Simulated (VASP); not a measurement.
# C, GW0 in imaginary time, energies updated in G on PBE: which settings are enough?

C, Fd-3m (no. 227), 2 atoms in the cell. PBE, GW; PAW potentials C_GW (PBE set). VASP 6.6.1.

Wanted: quasiparticle gap at the zone centre within 0.1 eV; correction of the gap between the band edges on the mesh within 0.1 eV.

GW scheme: evGW0 low-scaling; Iterations: 4; Orbital cutoff (eV): 500.

Correction of the gap between the band edges on the mesh: the quasiparticle gap less the starting one, each between the band edges on the mesh, wherever they lie.

POSCAR:
```
C
1.0
    0.0000000000      1.7833700000      1.7833700000
    1.7833700000      0.0000000000      1.7833700000
    1.7833700000      1.7833700000      0.0000000000
C
2
Direct
    0.7500000000      0.7500000000      0.7500000000
    0.5000000000      0.5000000000      0.5000000000
```

The series start from Grid for exchange (PRECFOCK): Normal; Frequency points: 12; Response cutoff (eV): 130; Band count (at most all that the basis holds): filled + 1.5 x plane waves under ENCUTGW; k mesh: 2 2 2; Groups of time points: set by MAXMEM. Each series keeps the choices made before it, and each single choice may use up half of a tolerance. Times cover all steps of a run.

## Grid for exchange (PRECFOCK)

| Grid for exchange (PRECFOCK) | Quasiparticle gap at the zone centre (eV) | Correction of the gap between the band edges on the mesh (eV) | Time (s) |
|---|---|---|---|
| Normal | 7.02 | 0.71 | 57 |
| Fast | 7.02 | 0.71 | 24 |
| Low | 7.02 | 0.71 | 24 |

Chosen: Fast, the fastest of those that stay within half of the tolerance.

## Frequency points

| Frequency points | Quasiparticle gap at the zone centre (eV) | Correction of the gap between the band edges on the mesh (eV) | Time (s) |
|---|---|---|---|
| 4 | 7.59 | 1.23 | 13 |
| 6 | 6.97 | 0.67 | 18 |
| 8 | 6.91 | 0.63 | 21 |
| 12 | 7.02 | 0.71 | 24 |
| 16 | 7.04 | 0.72 | 44 |
| 20 (reference) | 7.04 | 0.72 | 60 |

Chosen: 12, the loosest value from which every tighter one stays within half of the tolerance.

## Response cutoff (eV)

| Response cutoff (eV) | Quasiparticle gap at the zone centre (eV) | Correction of the gap between the band edges on the mesh (eV) | Time (s) |
|---|---|---|---|
| 50 | 6.81 | 0.22 | 23 |
| 100 | 6.95 | 0.56 | 25 |
| 130 | 7.02 | 0.71 | 24 |
| 150 | 7.06 | 0.76 | 24 |
| 200 (reference) | 7.15 | 0.88 | 27 |

Chosen: 200; the next looser run is off by more than half of the tolerance, so convergence isn't shown beyond this value.

## Band count (at most all that the basis holds)

| Band count (at most all that the basis holds) | Quasiparticle gap at the zone centre (eV) | Correction of the gap between the band edges on the mesh (eV) | Time (s) |
|---|---|---|---|
| filled + 0.15 x plane waves under ENCUTGW | 7.50 | 0.99 | 27 |
| filled + 0.4 x plane waves under ENCUTGW | 7.18 | 0.85 | 27 |
| filled + 0.8 x plane waves under ENCUTGW | 7.16 | 0.87 | 28 |
| filled + 1.5 x plane waves under ENCUTGW | 7.15 | 0.88 | 27 |
| filled + 2.0 x plane waves under ENCUTGW (reference) | 7.15 | 0.89 | 34 |

Chosen: filled + 0.4 x plane waves under ENCUTGW.

## k mesh

| k mesh | Quasiparticle gap at the zone centre (eV) | Correction of the gap between the band edges on the mesh (eV) | Time (s) |
|---|---|---|---|
| 2 2 2 | 7.18 | 0.85 | 27 |
| 4 4 4 (reference) | 7.51 | 1.56 | 182 |

Chosen: 4 4 4; the next looser run is off by more than half of the tolerance, so convergence isn't shown beyond this value.

## Groups of time points

| Groups of time points | Quasiparticle gap at the zone centre (eV) | Correction of the gap between the band edges on the mesh (eV) | Time (s) |
|---|---|---|---|
| set by MAXMEM | 7.51 | 1.56 | 182 |
| 2 | 7.51 | 1.56 | 198 |
| 4 | 7.51 | 1.56 | 168 |

Chosen: set by MAXMEM; no other choice that stays within half of the tolerance saves 30 % of the time.

Also changed on the way: bands in all (NBANDS): 32.

A joint check of all choices isn't shown.

## The input

INCAR.step1:
```
SYSTEM = C
PREC = Accurate ; ENCUT = 500
ISMEAR = 0 ; SIGMA = 0.05
LASPH = .True. ; LREAL = .False.
GGA = PE ; ALGO = Normal
EDIFF = 1E-8 ; NELM = 150
LWAVE = .True. ; LCHARG = .False.
```

INCAR.step2, as INCAR.step1 but for:
```
- ALGO = Normal
- NELM = 150
+ ALGO = Exact
+ NELM = 1
+ ISTART = 1
+ NBANDS = 32
+ LOPTICS = .True.
```

INCAR.step3:
```
SYSTEM = C
PREC = Accurate ; ENCUT = 500
ISMEAR = 0 ; SIGMA = 0.05
LASPH = .True. ; LREAL = .False.
GGA = PE ; ALGO = EVGW0R
NBANDS = 32 ; NBANDSGW = 8
ENCUTGW = 200 ; NOMEGA = 12
PRECFOCK = Fast ; ISTART = 1
LWAVE = .False. ; LCHARG = .False.
NELMGW = 4 ; MAXMEM = 1800
LFOCKSTD = .True.
```

KPOINTS:
```
Automatic mesh
0
Gamma
  4 4 4
  0 0 0
```

Commands (each step's output is kept before the next begins):
```
cat potpaw_PBE.64/C_GW/POTCAR > POTCAR
cp INCAR.step1 INCAR
mpirun -np 4 vasp_std > vasp.out
cp INCAR.step2 INCAR
mpirun -np 4 vasp_std > vasp.out
cp INCAR.step3 INCAR
mpirun -np 4 vasp_std > vasp.out
```

Limits: the sum over empty states is short: their number is 0.4 times that of the plane waves under the response cutoff.

The chosen input took VASP 6.6.1 182 s on 4 cores (Intel Xeon Platinum 8488C (Sapphire Rapids)), a shared host.

## An input that fails: ENCUTGW = 20

It runs to its end, but against the unchanged starting input it is off by 0.22 eV in the quasiparticle gap at the zone centre, 0.17 eV in the correction of the gap between the band edges on the mesh.

Response cutoff (eV): 130 becomes 20.

Changes against the starting input:
```
(step 2)
- NBANDS = 60
+ NBANDS = 12
(step 3)
- NBANDS = 60
- ENCUTGW = 130
+ NBANDS = 12
+ ENCUTGW = 20
```
